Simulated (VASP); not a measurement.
# Li2Si (R-3m) in VASP: single point with PBEsol

Aim: the single point of Li2Si with PBEsol.

Program: VASP 6.6.1. These are calculated values, not measurements. Logs are shortened: lines on timing, memory, paths and dates and some standing lists are left out, and cuts for length are marked.

## (1) The cell of the first run

Symmetry: R-3m, No. 166, trigonal system. The conventional cell has a = 4.342 Å, b = 4.342 Å, c = 18.397 Å, α = 90.00°, β = 90.00°, γ = 120.00°. Li (site symmetry 3m) has 6 Si at 2.59 to 2.98 Å and 7 Li at 2.68 to 3.14 Å within 3.4 Å. Within 3.5 Å of Li (site symmetry 3m) lie 4 Si at 2.64 to 2.79 Å and 7 Li at 2.83 to 3.14 Å. Within 3.0 Å of Si (site symmetry 3m) lie 1 Si at 2.26 Å and 10 Li at 2.59 to 2.98 Å.

## (2) Single point, PBEsol

The input, POSCAR:

```
Li2Si
1.0
    2.1709690000      1.2534100000      6.1324290000
   -2.1709690000      1.2534100000      6.1324290000
    0.0000000000     -2.5068200000      6.1324290000
Li Si
4 2
Direct
    0.3590010000      0.3590010000      0.3590010000
    0.6409990000      0.6409990000      0.6409990000
    0.7949520000      0.7949520000      0.7949520000
    0.2050480000      0.2050480000      0.2050480000
    0.0614670000      0.0614670000      0.0614670000
    0.9385330000      0.9385330000      0.9385330000
```

The input, INCAR.step1:

```
SYSTEM = Li2Si
  ALGO = Normal
  EDIFF = 1E-7
  ENCUT = 520
  GGA = PS
  ISIF = 2
  ISMEAR = -1
  LASPH = .True.
  LCHARG = .True.
  LREAL = .False.
  LWAVE = .False.
  NBANDS = 19
  NELM = 60
  PREC = Accurate
  SIGMA = 0.1
```

The input, KPOINTS.step1:

```
k-points
0
Gamma
  6 6 6
  0 0 0
```

The input, INCAR.step2:

```
SYSTEM = Li2Si
  ALGO = Normal
  EDIFF = 1E-7
  ENCUT = 520
  GGA = PS
  ICHARG = 11
  ISIF = 2
  ISMEAR = -5
  LASPH = .True.
  LCHARG = .False.
  LORBIT = 10
  LREAL = .False.
  LWAVE = .False.
  NEDOS = 1001
  NELM = 60
  PREC = Accurate
  SIGMA = 0.1
```

The input, KPOINTS.step2:

```
k-points
0
Gamma
  9 9 9
  0 0 0
```

Potentials or basis: VASP PAW PBE potentials, release 64 (Li_sv, Si).

On the command line:

```bash
> cat potpaw_PBE.64/Li_sv/POTCAR potpaw_PBE.64/Si/POTCAR > POTCAR
> cp INCAR.step1 INCAR
> cp KPOINTS.step1 KPOINTS
> mpirun -np 1 vasp_std > vasp.out
> cp INCAR.step2 INCAR
> cp KPOINTS.step2 KPOINTS
> mpirun -np 1 vasp_std > vasp.out
```

OUTCAR:

```text
SYSTEM = Li2Si
   EDIFF = 1E-7
   ENCUT = 520
   GGA = PS
   ICHARG = 11
   ISIF = 2
   ISMEAR = -5
   LASPH = .True.
   LORBIT = 10
   LREAL = .False.
   NELM = 60
   PREC = Accurate

 ion  position               nearest neighbor table
   1  0.359  0.359  0.359-   5 2.59   5 2.59   5 2.59
   2  0.641  0.641  0.641-   6 2.59   6 2.59   6 2.59
   3  0.795  0.795  0.795-   6 2.64   5 2.79   5 2.79   5 2.79
   4  0.205  0.205  0.205-   5 2.64   6 2.79   6 2.79   6 2.79
   5  0.061  0.061  0.061-   6 2.26   1 2.59   1 2.59   1 2.59   4 2.64   3 2.79   3 2.79   3 2.79

   6  0.939  0.939  0.939-   5 2.26   2 2.59   2 2.59   2 2.59   3 2.64   4 2.79   4 2.79   4 2.79

  LATTYP: Found a trigonal (rhomboedric) cell.
 ALAT       =     6.6250153560
 COS(alpha) =     0.7852349117

  Lattice vectors:

 A1 = (   2.1709690000,   1.2534100000,   6.1324290000)
 A2 = (  -2.1709690000,   1.2534100000,   6.1324290000)
 A3 = (   0.0000000000,  -2.5068200000,   6.1324290000)

Analysis of symmetry for initial positions (statically):
=====================================================================
 Subroutine PRICEL returns:
 Original cell was already a primitive cell.

 Routine SETGRP: Setting up the symmetry group for a
 trigonal (rhombohedral) supercell.

 Subroutine GETGRP returns: Found 12 space group operations
 (whereof 12 operations were pure point group operations)
 out of a pool of 12 trial point group operations.

The static configuration has the point symmetry D_3d.

Analysis of symmetry for dynamics (positions and initial velocities):
=====================================================================
 Subroutine PRICEL returns:
 Original cell was already a primitive cell.

 Routine SETGRP: Setting up the symmetry group for a
 trigonal (rhombohedral) supercell.

 Subroutine GETGRP returns: Found 12 space group operations
 (whereof 12 operations were pure point group operations)
 out of a pool of 12 trial point group operations.

The dynamic configuration has the point symmetry D_3d.

 Subroutine INISYM returns: Found 12 space group operations
 (whereof 12 operations are pure point group operations),
 and found     1 'primitive' translations

----------------------------------------------------------------------------------------

                                     Primitive cell

  volume of cell :     100.1222

  direct lattice vectors                    reciprocal lattice vectors
     2.170969000  1.253410000  6.132429000     0.230311902  0.132970590  0.054355841
    -2.170969000  1.253410000  6.132429000    -0.230311902  0.132970590  0.054355841
     0.000000000 -2.506820000  6.132429000     0.000000000 -0.265941179  0.054355841

  length of vectors
     6.625015356  6.625015356  6.625015619     0.271439325  0.271439325  0.271439253

  position of ions in fractional coordinates (direct lattice)
     0.359001000  0.359001000  0.359001000
     0.640999000  0.640999000  0.640999000
     0.794952000  0.794952000  0.794952000
     0.205048000  0.205048000  0.205048000
     0.061467000  0.061467000  0.061467000
     0.938533000  0.938533000  0.938533000

  ion indices of the primitive-cell ions
   primitive index   ion index
                 1           1
                 2           2
                 3           3
                 4           4
                 5           5
                 6           6

----------------------------------------------------------------------------------------

 KPOINTS: k-points

Automatic generation of k-mesh.
 Grid dimensions read from file:
 generate k-points for:    9    9    9

 Generating k-lattice:

  Cartesian coordinates                     Fractional coordinates (reciprocal lattice)
     0.025590211  0.014774510  0.006039538     0.111111111  0.000000000  0.000000000
    -0.025590211  0.014774510  0.006039538     0.000000000  0.111111111  0.000000000
     0.000000000 -0.029549020  0.006039538     0.000000000  0.000000000  0.111111111

  Length of vectors
     0.030159925  0.030159925  0.030159917

  Shift w.r.t. Gamma in fractional coordinates (k-lattice)
     0.000000000  0.000000000  0.000000000

 TETIRR: Found    369 inequivalent tetrahedra from     4374

 Subroutine IBZKPT returns following result:
 ===========================================

 Found     85 irreducible k-points:

 Following reciprocal coordinates:
            Coordinates               Weight
  0.000000  0.000000  0.000000      1.000000
  0.111111  0.000000  0.000000      6.000000
  0.222222 -0.000000  0.000000      6.000000
  0.333333  0.000000  0.000000      6.000000
  0.444444 -0.000000  0.000000      6.000000
  0.111111  0.111111  0.000000      6.000000
[... 16 lines left out ...]
 -0.333333  0.333333  0.000000      6.000000
  0.444444  0.444444  0.000000      6.000000
 [... further k-points ...]
   k-points           NKPTS =     85   k-points in BZ     NKDIM =     85   number of bands    NBANDS=     14
   number of dos      NEDOS =   1001   number of ions     NIONS =      6
   total plane-waves  NPLWV = 125000
   dimension x,y,z NGX =    50 NGY =   50 NGZ =   50
   dimension x,y,z NGXF=   100 NGYF=  100 NGZF=  100
   ions per type =               4   2
   NGX,Y,Z   is equivalent  to a cutoff of  12.55, 12.55, 12.55 a.u.
   NGXF,Y,Z  is equivalent  to a cutoff of  25.09, 25.09, 25.09 a.u.
 SYSTEM =  Li2Si
   PREC   = accura    normal or accurate (medium, high low for compatibility)
   ISTART =      0    job   : 0-new  1-cont  2-samecut
   ICHARG =     11    charge: 1-file 2-atom 10-const
   ISPIN  =      1    spin polarized calculation?
   LNONCOLLINEAR =      F non collinear calculations
   LSORBIT =      F    spin-orbit coupling
   LASPH  =      T    aspherical Exc in radial PAW
   ENCUT  =  520.0 eV  38.22 Ry    6.18 a.u.  12.32 12.32 12.32*2*pi/ulx,y,z
   NELM   =     60;   NELMIN=  2; NELMDL=  0     # of ELM steps
   EDIFF  = 0.1E-06   stopping-criterion for ELM
   LREAL  =      F    real-space projection
   EDIFFG = 0.1E-05   stopping-criterion for IOM
   NSW    =      0    number of steps for IOM
   IBRION =     -1    ionic relax: 0-MD 1-quasi-New 2-CG
   NFREE  =      0    steps in history (QN), initial steepest desc. (CG)
   ISIF   =      2    stress and relaxation
   ISYM   =      2    0-nonsym 1-usesym 2-fastsym
   POTIM  = 0.5000    time-step for ionic-motion
   TEBEG  =    0.0;   TEEND  =   0.0 temperature during run
   PSTRESS=    0.0 pullay stress
   NELECT =      20.0000    total number of electrons
   NUPDOWN=      -1.0000    fix difference up-down
   EMIN   =  10.00;   EMAX   =-10.00  energy-range for DOS
   EFERMI =   0.00;   METHOD = LEGACY
   ISMEAR =    -5;   SIGMA  =   0.10  broadening in eV -4-tet -1-fermi 0-gaus
   EFERMI_NEDOS =   21; number of points for ismear=-14 and -15
   IALGO  =     38    algorithm
   IMIX   =      4    mixing-type and parameters
     AMIX     =   0.40;   BMIX     =  1.00
     AMIX_MAG =   1.60;   BMIX_MAG =  1.00
  volume/ion in A,a.u.               =      16.69       112.61
  Fermi-wavevector in a.u.,A,eV,Ry     =   0.956991  1.808451 12.460655  0.915832
  Thomas-Fermi vector in A             =   2.085969
   LORBIT       =     10    0 simple, 1 ext, 2 COOP (PROOUT), +10 PAW based schemes
   GGA     = PS    functional components
   LHFCALC =     F    Hartree Fock is set to
   AEXX    =    0.0000 exact exchange contribution
   IVDW    =     0    specifies the selected vdW correction
   LEPSILON=     F    determine dielectric tensor
   LRPA    =     F    only Hartree local field effects (RPA)
 non-spin polarized calculation
 Fermi weights with tetrahedron method with Bloechl corrections
  energy-cutoff  :      520.00
  volume of cell :      100.12
 maximum number of plane-waves:      2719
 NGX is ok and might be reduce to    50

 number of electron      20.0000005 magnetization

 Free energy of the ion-electron system (eV)
  ---------------------------------------------------
  ext. energy  EPLUGINS =         0.00000000
  ---------------------------------------------------
  free energy    TOTEN  =       -20.67356043 eV

  energy without entropy =      -20.67356043  energy(sigma->0) =      -20.67356043

 E-fermi :   3.1000     XC(G=0):  -8.4879

 val. band max:        3.0202851209   @ k =  -0.3333   0.1111   0.0000
 cond. band min:       3.1046510652   @ k =   0.4444   0.4444   0.2222
 fundamental gap:      0.0843659443
 Fermi energy:         3.0999545567

 k-point     1 :       0.0000    0.0000    0.0000
  band No.  band energies     occupation
      1     -42.4609      2.00000
      2     -42.4412      2.00000
      3     -42.1862      2.00000
      4     -42.1446      2.00000
      5      -6.2383      2.00000
      6      -2.8272      2.00000
      7      -0.2937      2.00000
      8       2.4018      2.00000
      9       2.4018      2.00000
     10       4.6326      0.00000
     11       4.6326      0.00000
     12       5.4893      0.00000
     13       5.7871      0.00000
     14       5.7871      0.00000

 k-point     2 :       0.1111    0.0000    0.0000
  band No.  band energies     occupation
      1     -42.4603      2.00000
      2     -42.4417      2.00000
      3     -42.1850      2.00000
      4     -42.1458      2.00000
      5      -6.1849      2.00000
      6      -2.7720      2.00000
      7      -0.2148      2.00000
      8       1.8408      2.00000
      9       2.1896      2.00000
     10       4.0872     -0.03742
[... 362 lines left out ...]
 k-point    24 :       0.4444    0.4444    0.0000
  band No.  band energies     occupation
      1     -42.4545      2.00000
      2     -42.4472      2.00000
      3     -42.1730      2.00000
      4     -42.1576      2.00000
      5      -5.6855      2.00000
      6      -2.4644      2.00000
      7      -0.4256      2.00000
      8       0.6778      2.00000
      9       1.0079      2.00000
     10       1.9297      2.00000
     11       4.4381      0.00000
     12       5.1342      0.00000
     13       5.3890      0.00000
     14       6.8543      0.00000

 [... further k-points ...]

------------------------ aborting loop because EDIFF is reached ----------------------------------------

  FORCE on cell =-STRESS in cart. coord.  units (eV):
  Direction    XX          YY          ZZ          XY          YZ          ZX
  --------------------------------------------------------------------------------------
  -------------------------------------------------------------------------------------
  Total       -0.2971105     -0.2971107     -0.1938833      0.0000000     -0.0000000     -0.0000000
  in kB       -4.7544248     -4.7544284     -3.1025613      0.0000000     -0.0000000     -0.0000000
  external PRESSURE =      -4.2038048 kB  Pullay stress =       0.0000000 kB

 VOLUME and BASIS-vectors are now :
 -----------------------------------------------------------------------------
  energy-cutoff  :      520.00
  volume of cell :      100.12
      direct lattice vectors                 reciprocal lattice vectors
     2.170969000  1.253410000  6.132429000     0.230311902  0.132970590  0.054355841
    -2.170969000  1.253410000  6.132429000    -0.230311902  0.132970590  0.054355841
     0.000000000 -2.506820000  6.132429000     0.000000000 -0.265941179  0.054355841

 POSITION                                       TOTAL-FORCE (eV/Angst)
 -----------------------------------------------------------------------------------
      0.00000      0.00000      6.60464         0.000000     -0.000000     -0.099713
      0.00000      0.00000     11.79264         0.000000     -0.000000      0.099713
      0.00000      0.00000     14.62496         0.000000     -0.000000     -0.025322
      0.00000      0.00000      3.77233         0.000000      0.000000      0.025322
      0.00000      0.00000      1.13083         0.000000     -0.000000      0.155059
      0.00000      0.00000     17.26646         0.000000      0.000000     -0.155059
 -----------------------------------------------------------------------------------
    total drift:                                0.000000     -0.000000      0.000000

  FREE ENERGIE OF THE ION-ELECTRON SYSTEM (eV)
  ---------------------------------------------------
  free  energy   TOTEN  =       -20.6735604269 eV

  energy  without entropy=      -20.6735604269  energy(sigma->0) =      -20.67356043

 total charge

# of ion       s       p       d       tot
------------------------------------------
    1        2.026   0.077   0.000   2.103
    2        2.026   0.077   0.000   2.103
    3        2.023   0.059   0.000   2.082
    4        2.023   0.059   0.000   2.082
    5        0.786   0.882   0.000   1.668
    6        0.786   0.882   0.000   1.668
--------------------------------------------------
tot          9.672   2.035   0.000  11.707
```

It took 2.5 min on 1 thread of Intel Xeon 6975P-C (Granite Rapids), shared host; peak memory 0.36 GiB.

What came out:

| Item | Value |
| --- | --- |
| Valence electrons inside the program's atomic spheres | Li 2.10, 2.08 (each value once); Si 1.67 |

Caveat: the cutoff is under 1.25 times the usual one of these potentials, so pressure, stress and relaxed cells hold a basis-set (Pulay) error; the PAW data sets were made with another functional, which shifts forces and pressure a little.
